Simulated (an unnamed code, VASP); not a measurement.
**BiTeBr in two plane-wave programs**

One calculation is typed for both programs; each brings its own data sets and cutoff. How far apart do they land?

Main program and level: unnamed code; plane waves, with VASP 6.6.1 beside it; single point at PBEsol.

### Step 1. The starting structure

The structure is trigonal, space group P3m1 (No. 156). The conventional cell has a = 4.310 Å, b = 4.310 Å, c = 6.808 Å, α = 90.00°, β = 90.00°, γ = 120.00°. Nearest to Bi lie 3 Te at 3.03 Å and 3 Br at 3.11 Å. Nearest to Te lie 3 Bi at 3.03 Å. Br has 3 Bi at 3.11 Å nearest. Farther neighbours and most contacts between anions are not listed.

Structure file:

```xyz
3
Lattice="4.3096 0.0000 0.0000 -2.1548 3.7322 0.0000 0.0000 0.0000 6.8078" Properties=species:S:1:pos:R:3 pbc="T T T"
Bi    0.0000    0.0000    0.0419
Te    0.0000    2.4882    1.7764
Br    2.1548    1.2441    4.9896
```

### Step 2. VASP: single point, PBEsol

With cell and atoms fixed, the geometry can't cause a difference; cores, projectors, grids and the points listed under the comparison can.

Lines of VASP's logs that name or quote its potential files are left out.

Input file INCAR:

```
SYSTEM = BiTeBr
PREC = Accurate
ENCUT = 400
EDIFF = 1E-05
NELM = 100
ISMEAR = 0
SIGMA = 0.05
LREAL = .FALSE.
ALGO = Normal
GGA = PS
NBANDS = 20
LORBIT = 11
LWAVE = .FALSE.
LCHARG = .FALSE.
KPAR = 2
```

Input file POSCAR:

```
BiTeBr
1.0
    4.3096251506      0.0000000000      0.0000000000
   -2.1548125753      3.7322448612      0.0000000000
    0.0000000000      0.0000000000      6.8077732200
Bi Te Br
1 1 1
Direct
    0.0000000000      0.0000000000      0.0061479500
    0.3333333333      0.6666666667      0.2609319900
    0.6666666667      0.3333333333      0.7329200600
```

Input file KPOINTS:

```
Automatic mesh
0
Gamma
6 6 4
0 0 0
```

PAW data sets: Bi_d, Te and Br (PBE family, release 64).

Launch:

```
$ mpirun -np 2 vasp_std
```

Numbers of over 12 decimals in the logs are rounded to 6 here.

Log:

```text
[banner, memory and clock lines left out]
running    2 mpi-ranks, on    1 nodes
 distrk:  each k-point on    1 cores,    2 groups
 distr:  one band on    1 cores,    1 groups

 POSCAR found type information on POSCAR BiTeBr
 POSCAR found :  3 types and       3 ions
|                                                                             |
|               ----> ADVICE to this user running VASP <----                  |
|                                                                             |
|     You enforced a specific xc type in the INCAR file but a different       |
|     [... a line on the potential file left out ...]
|     I HOPE YOU KNOW WHAT YOU ARE DOING!                                     |
|                                                                             |

 LDA part: xc-table for (Slater+PW92), standard interpolation
 POSCAR, INCAR and KPOINTS ok, starting setup
 FFT: planning ... GRIDC
 FFT: planning ... GRID_SOFT
 FFT: planning ... GRID
 WAVECAR not read
 entering main loop
       N       E                     dE             d eps       ncg     rms          rms(c)
DAV:   1     0.207899237926E+03    0.20790E+03   -0.11031E+04   968   0.106E+03
DAV:   2     0.703822521513E+01   -0.20086E+03   -0.19417E+03  1128   0.289E+02
DAV:   3    -0.108545633896E+02   -0.17893E+02   -0.17739E+02  1164   0.987E+01
DAV:   4    -0.113505231362E+02   -0.49596E+00   -0.49547E+00  1140   0.198E+01
DAV:   5    -0.113694107311E+02   -0.18888E-01   -0.18887E-01  1376   0.356E+00    0.512E+00
DAV:   6    -0.110737809605E+02    0.29563E+00   -0.89344E-01  1124   0.548E+00    0.352E+00
DAV:   7    -0.110693427112E+02    0.44382E-02   -0.23033E-01  1160   0.223E+00    0.126E+00
DAV:   8    -0.110681951555E+02    0.11476E-02   -0.17648E-02  1100   0.906E-01    0.486E-01
DAV:   9    -0.110684646986E+02   -0.26954E-03   -0.30681E-03  1136   0.389E-01    0.106E-01
DAV:  10    -0.110684637231E+02    0.97552E-06   -0.23878E-04  1360   0.890E-02    0.666E-02
DAV:  11    -0.110684970099E+02   -0.33287E-04   -0.79621E-05  1100   0.458E-02    0.204E-02
DAV:  12    -0.110684973383E+02   -0.32845E-06   -0.35900E-06   708   0.144E-02
   1 F= -.11068497E+02 E0= -.11068497E+02  d E =-.169930E-13
```

OUTCAR, selected parts (step 2):

```text
ion  position               nearest neighbor table
   1  0.000  0.000  0.006-   2 3.03   2 3.03   2 3.03   3 3.11   3 3.11   3 3.11
   2  0.333  0.667  0.261-   1 3.03   1 3.03   1 3.03
   3  0.667  0.333  0.733-   1 3.11   1 3.11   1 3.11

  LATTYP: Found a hexagonal cell.
 ALAT       =     4.3096251506
 C/A-ratio  =     1.5796671363

 Subroutine GETGRP returns: Found  6 space group operations
 (whereof  6 operations were pure point group operations)

The static configuration has the point symmetry C_3v.

 Found     24 irreducible k-points:

   k-points           NKPTS =     24   k-points in BZ     NKDIM =     24   number of bands    NBANDS=     20

   dimension x,y,z NGX =    28 NGY =   28 NGZ =   48
   dimension x,y,z NGXF=    56 NGYF=   56 NGZF=   96

   ENCUT  =  400.0 eV  29.40 Ry    5.42 a.u.   7.03  7.03 11.10*2*pi/ulx,y,z

   NELECT =      28.0000    total number of electrons

 k-points in reciprocal lattice and weights: Automatic mesh
   0.00000000  0.00000000  0.00000000       0.007
   0.16666667 -0.00000000  0.00000000       0.042
   0.33333333 -0.00000000  0.00000000       0.042
   0.50000000  0.00000000  0.00000000       0.021
   0.16666667  0.16666667  0.00000000       0.042
   0.33333333  0.16666667  0.00000000       0.083
   0.33333333  0.33333333  0.00000000       0.014
   0.00000000  0.00000000  0.25000000       0.014
   0.16666667 -0.00000000  0.25000000       0.042
[...]
0.33333333  0.16666667  0.50000000       0.083
   0.33333333  0.33333333  0.50000000       0.014

 average (electrostatic) potential at core
       1-107.4494       2 -90.3912       3 -61.9315

 E-fermi :   3.1543

 k-point     1 :       0.0000    0.0000    0.0000
  band No.  band energies     occupation
    ...
     10       1.1943      2.00000
     11       1.1943      2.00000
     12       2.2230      2.00000
     13       2.3990      2.00000
     14       2.3990      2.00000
     15       4.5092      0.00000
     16       5.3635      0.00000
     17       5.3635      0.00000
     18       9.1514      0.00000
     19      10.1337      0.00000
    ...

 k-point     2 :       0.1667   -0.0000    0.0000
  band No.  band energies     occupation
    ...
     10       0.7830      2.00000
     11       0.9102      2.00000
     12       2.1018      2.00000
     13       2.2960      2.00000
     14       2.6767      2.00000
     15       4.7702      0.00000
     16       5.5892      0.00000
     17       5.6504      0.00000
     18       9.0076      0.00000
     19       9.9904      0.00000
    ...

 k-point     3 :       0.3333   -0.0000    0.0000
  band No.  band energies     occupation
    ...
     10       0.0650      2.00000
     11       0.4483      2.00000
     12       1.5428      2.00000
     13       2.1138      2.00000
     14       2.4603      2.00000
     15       4.8676      0.00000
     16       5.9504      0.00000
     17       6.5254      0.00000
     18       8.1174      0.00000
     19      10.4467      0.00000
    ...

  Total       -0.7612366     -0.7612366     -0.6965199     -0.0000000     -0.0000000      0.0000000
  in kB      -11.1382133    -11.1382133    -10.1912958     -0.0000000     -0.0000000      0.0000000
  external PRESSURE =     -10.8225741 kB  Pullay stress =       0.0000000 kB

  energy-cutoff  :      400.00
  volume of cell :      109.50
      direct lattice vectors                 reciprocal lattice vectors
     4.309625151  0.000000000  0.000000000     0.232038742  0.133967630  0.000000000
    -2.154812575  3.732244861  0.000000000     0.000000000  0.267935261  0.000000000
     0.000000000  0.000000000  6.807773220     0.000000000  0.000000000  0.146890910

 POSITION                                       TOTAL-FORCE (eV/Angst)
 -----------------------------------------------------------------------------------
      0.00000      0.00000      0.04185         0.000000      0.000000     -0.041842
     -0.00000      2.48816      1.77637        -0.000000     -0.000000     -0.059708
      2.15481      1.24408      4.98955        -0.000000     -0.000000      0.101550
 -----------------------------------------------------------------------------------
    total drift:                                0.000000     -0.000000      0.001601

  FREE ENERGIE OF THE ION-ELECTRON SYSTEM (eV)
  ---------------------------------------------------
  free  energy   TOTEN  =       -11.0684973383 eV

  energy  without entropy=      -11.0684973383  energy(sigma->0) =      -11.06849734

 total charge
# of ion       s       p       d       tot
------------------------------------------
    1        1.612   1.065   9.951  12.628
    2        1.400   1.922   0.021   3.343
    3        1.613   3.181   0.011   4.805
--------------------------------------------------
tot          4.625   6.168   9.983  20.776

[... 3 further parts left out ...]
```

The run ends at a pressure of -1.08 GPa, with forces up to 0.10 eV/Å.

### Step 3. The unnamed code: single point, PBEsol

The unnamed code runs on its default PAW (the set named soft_2) files.

The same cell, functional, mesh and smearing now go to the unnamed code, which takes its cutoff from its data sets.

Input file input.yaml:

```yaml
crystal:
  lattice:
    - [4.3096251506, 0.0, 0.0]
    - [-2.1548125753, 3.7322448612, 0.0]
    - [0.0, 0.0, 6.80777322]
  atoms:
    - { symbol: Bi, position: [0.0, 0.0, 0.00614795] }
    - { symbol: Te, position: [0.3333333333, 0.6666666667, 0.26093199] }
    - { symbol: Br, position: [0.6666666667, 0.3333333333, 0.73292006] }
hamiltonian:
  xc: pbesol
  pseudopotentials: { kind: paw }
kpoints:
  mp_grid: { grid: [6, 6, 4] }
scf:
  occupations: { method: gaussian, width: 0.05 }
  n_extra_bands: 4
output:
  forces: true
  stress: true
  eigenvalues: true
```

Launch:

```
$ dft run input.yaml --threads 2 --pin off --max-ram 4608MiB --backend cpu --events-out ev --progress --plain --runs-dir out
```

Log:

```text
scf.n_extra_bands = 4 over 19 filled bands (N_el = 38.0): the run solves 23 bands
Engine: dft, aarch64-unknown-linux-gnu
Pseudopotentials: kind: paw
Pseudopotential: Bi, paw, valence charge 15, recommended cutoff 420 eV (normal), Bi.paw
Pseudopotential: Te, paw, valence charge 16, recommended cutoff 420 eV (normal), Te.paw
Pseudopotential: Br, paw, valence charge 7, recommended cutoff 420 eV (normal), Br.paw
Functional definition: PBEsol
  exchange = pbesol_x
  correlation = pbesol_c
Crystal: 3 atoms, lattice volume = 109.500 Å³
Basis set: ecut = 420 eV, 2153 PW (Γ), exchange–correlation on 60×60×96 points (8 copies of the dense FFT grid, shifted against one another)
Bands: 23, of which v1, the nominal top of the filled ones, is band 19 counted from 1 (18 counted from 0)
Symmetry: 6 space group operations
Space group: P3m1 (ITA 156), of the structure as read, at distance tolerance 4.8e-5 Å
k-points: 24 of 144 (time reversal used)
Non-local potential: Bi, projectors of the file, l = 0: 2, l = 1: 2, l = 2: 2, l = 3: 2
Non-local potential: Te, projectors of the file, l = 0: 2, l = 1: 2, l = 2: 2, l = 3: 2
Non-local potential: Br, projectors of the file, l = 0: 2, l = 1: 2, l = 2: 2
PAW form: soft (Blöchl's): semilocal exchange-correlation on the pseudo side does not see the compensation charge
PAW frozen core: Bi, regenerated for the run's functional, and the local potential with it (the file was generated under x = pbe(κ = 0.804, μ = 0.219515), c = pbe(β = 0.066725))
PAW frozen core: Te, regenerated for the run's functional, and the local potential with it (the file was generated under x = pbe(κ = 0.804, μ = 0.219515), c = pbe(β = 0.066725))
PAW frozen core: Br, regenerated for the run's functional, and the local potential with it (the file was generated under x = pbe(κ = 0.804, μ = 0.219515), c = pbe(β = 0.066725))
PAW one-centre angular grid: Bi, 590 points (default); XC on 64 Gauss nodes
PAW one-centre angular grid: Te, 590 points (default); XC on 64 Gauss nodes
PAW one-centre angular grid: Br, 110 points (default); XC on 64 Gauss nodes
Initial density: superposition of atomic densities (neutral atoms: chi_scale 0, normalization atom), corrected by the library's trained network
Initial wavefunctions: pseudopotential atomic-orbital guess
Functional: x = pbesol(κ = 0.804, μ = 0.123457), c = pbesol(β = 0.046)
SCF iter   1: F=—  HF=-21881.385744 eV  |F-HF|=—  |Δ(HF+E_count)|=         —  Δρ=1.91e-3  dr2=8.07e-3  ethr=1.77e-3  ⟨swp⟩=7.2  Hψ=2851  notcnv=0
preconditioner: auto → Resta (q_TF=auto, 2.287 Å⁻¹)  ε∞=4.0  [insulator: Δε(μ)=1.197 eV  Ē_g=8.743 eV  σ=0.050 eV  W_gap=1.00  n_scr=22 (ndim 8)  ℏωp=15.1 eV  f_vac=0.073  D(μ)=0.00/eV (n_scr^D=0)  ε∞_Penn≈4.0]
SCF iter   2: F=—  HF=-21881.382374 eV  |F-HF|=—  |Δ(HF+E_count)|=   3.37e-3  Δρ=9.65e-4  dr2=9.26e-4  ethr=2.12e-5  ⟨swp⟩=2.4  Hψ=1085  notcnv=0
SCF iter   3: F=—  HF=-21881.382507 eV  |F-HF|=—  |Δ(HF+E_count)|=   1.33e-4  Δρ=3.89e-4  dr2=1.69e-4  ethr=2.44e-6  ⟨swp⟩=2.6  Hψ=1030  notcnv=0
SCF iter   4: F=—  HF=-21881.382608 eV  |F-HF|=—  |Δ(HF+E_count)|=   1.01e-4  Δρ=1.09e-4  dr2=1.93e-5  ethr=4.44e-7  ⟨swp⟩=2.0  Hψ=686  notcnv=0
SCF iter   5: F=—  HF=-21881.382643 eV  |F-HF|=—  |Δ(HF+E_count)|=   3.54e-5  Δρ=2.14e-5  dr2=8.21e-7  ethr=5.09e-8  ⟨swp⟩=2.0  Hψ=738  notcnv=0
SCF iter   6: F=—  HF=-21881.382645 eV  |F-HF|=—  |Δ(HF+E_count)|=   1.53e-6  Δρ=8.78e-6  dr2=1.56e-7  ethr=2.63e-10  ⟨swp⟩=8.2  Hψ=3132  notcnv=0
SCF iter   7: F=-21881.382645 eV  HF=-21881.382645 eV  |F-HF|=2.87e-8  |Δ(HF+E_count)|=   2.04e-7  Δρ=2.54e-6  dr2=1.57e-8  ethr=2.63e-10  ⟨swp⟩=6.0  Hψ=2391  notcnv=0
SCF 1 converged in 7 iterations: F = -21881.382645 eV  dr2 = 1.57e-8
  greatest PAW one-centre occupation: 0.998 electrons in one spin orbital (limit 2), on the Te atom at site 1 (counted from 0), in its partial waves of l = 2
SCF converged after 7 iterations
Free energy (F): -21881.382645 eV
Harris-Foulkes:  -21881.382645 eV  (|F-HF|=2.87e-8)
Internal energy: -21881.382645 eV  (E = F + TS)
E sigma→0 (E₀):  -21881.382645 eV
Fermi energy:    6.067852 eV
--- Per-component energies (eV) ---
  E_band       = -466.440621
  E_kinetic    = 614.008393
  E_local      = -3803.280565  (includes V_loc(G=0)·N_el)
  E_nonlocal   = 326.182005
  E_hartree    = 1713.359806
  E_xc         = -534.605904
  E_vxc        = -351.199880  (∫ρ·V_xc dr)
  E_paw        = -17296.614076  (= ΣΔE_a)
  E_vpaw       = -678.873550  (= ΣTr[D̂ρ^β])
  E_aug_tail   = -0.000651  (compensation charges beyond the density's cutoff)
  E_ewald      = -2900.988489
  E_core_change = 0.556838  (= ΣΔE_core)
  E_smearing   = -0.000000  (= −TS)
  E_closure    = 0.000000  (closes the sum)
  Σ components = -21881.382645   (vs F -21881.382645, Δ=0.00e0)
--- Forces (eV/Å), atoms counted from 1 ---
  atom   1  Bi     0.00000000    -0.00000000    -0.02363772
  atom   2  Te    -0.00000000    -0.00000000    -0.08077749
  atom   3  Br     0.00000000     0.00000000     0.10444607
  max |Σ_I F_I| component: 3.09e-5 eV/Å
--- Stress (GPa, compression-positive) ---
       -1.095297       0.000000       0.000000
        0.000000      -1.095297      -0.000000
        0.000000      -0.000000      -1.019478
  P = ⅓ Tr σ = -1.0700 GPa (-10.700 kbar)
--- Band table (eV; the first three rows and the last of 24) ---
  k-point 0: bands = [... 15 lower, 3.7378, 4.7591, 4.9467, 4.9467, 7.0693, 7.9112, 7.9112, 11.6961]
  k-point 1: bands = [... 15 lower, 3.7277, 4.9895, 4.9895, 5.1264, 6.8933, 7.8215, 7.8215, 11.8349]
  k-point 2: bands = [... 15 lower, 3.7179, 5.0334, 5.0334, 5.4601, 6.6756, 7.7327, 7.7327, 11.7009]
  k-point 23: bands = [... 15 lower, 2.0861, 4.2849, 4.6877, 5.0261, 7.7470, 8.6174, 9.0106, 12.6002]
```

Elapsed: 5.7 s, on 2 threads of Arm Neoverse N1, shared host; peak memory 0.36 GiB.

The run ends at a pressure of -1.07 GPa, with forces up to 0.10 eV/Å.

### Step 4. Differences

Known differences besides the potentials themselves: the data sets hold 38 valence electrons in the unnamed code (default PAW (the set named soft_2) files) and 28 in VASP; the cutoff is 420 eV in the unnamed code and 400 eV in VASP; the unnamed code makes its cores anew for this functional, VASP keeps those of its PBE data sets; VASP leaves aspherical gradient terms in its spheres out (LASPH is not set), the unnamed code keeps them. Total energies have different zeros and are not compared.

Compared:

| quantity | unnamed code | VASP | difference |
| --- | --- | --- | --- |
| pressure (GPa) | -1.07 | -1.08 | +0.01 |
| gap on the k mesh (eV) | 1.215 | 1.209 | +0.006 |

Forces (eV/Å; atoms numbered as in POSCAR):

| atom | unnamed code x, y, z | VASP x, y, z |
| --- | --- | --- |
| Bi1 | 0.000, 0.000, -0.024 | 0.000, 0.000, -0.042 |
| Te2 | 0.000, 0.000, -0.081 | 0.000, 0.000, -0.060 |
| Br3 | 0.000, 0.000, 0.104 | 0.000, 0.000, 0.102 |

The forces differ by 9.3 meV/Å r.m.s., which is 22.4 % of the r.m.s. force of 0.04 eV/Å (both taken over all components). A gap on the mesh is an upper bound, since the band edges may lie between its points; neither run holds spin-orbit coupling, which can move the band edges of a compound of Bi. The unnamed code's pressure holds a Pulay correction of 0.02 GPa; VASP's holds none.

### Step 5. Results

```json
{"r.m.s. force difference (single point, PBEsol)": "9.3 meV/Å"}
```

In words: The r.m.s. force difference is 9.3 meV/Å (single point, PBEsol), within the 12 meV/Å picked in this series as the mark of a large difference. Such differences can come from data sets, numerical settings and the points named under the comparisons, not from the functional's error against experiment.

[Lines on the potential files, build, host, timing and source positions are cut from VASP's logs without a mark.]

[Logs are printed without paths, hosts, clocks, repeated set-up lines and the standing remarks that a program may print on its own settings, such as how far it seeks lower states.]

[Hosts, paths, dates, database ids (printed as entryN), source tags and the programs' standing remarks are cut or masked in the printed files.]
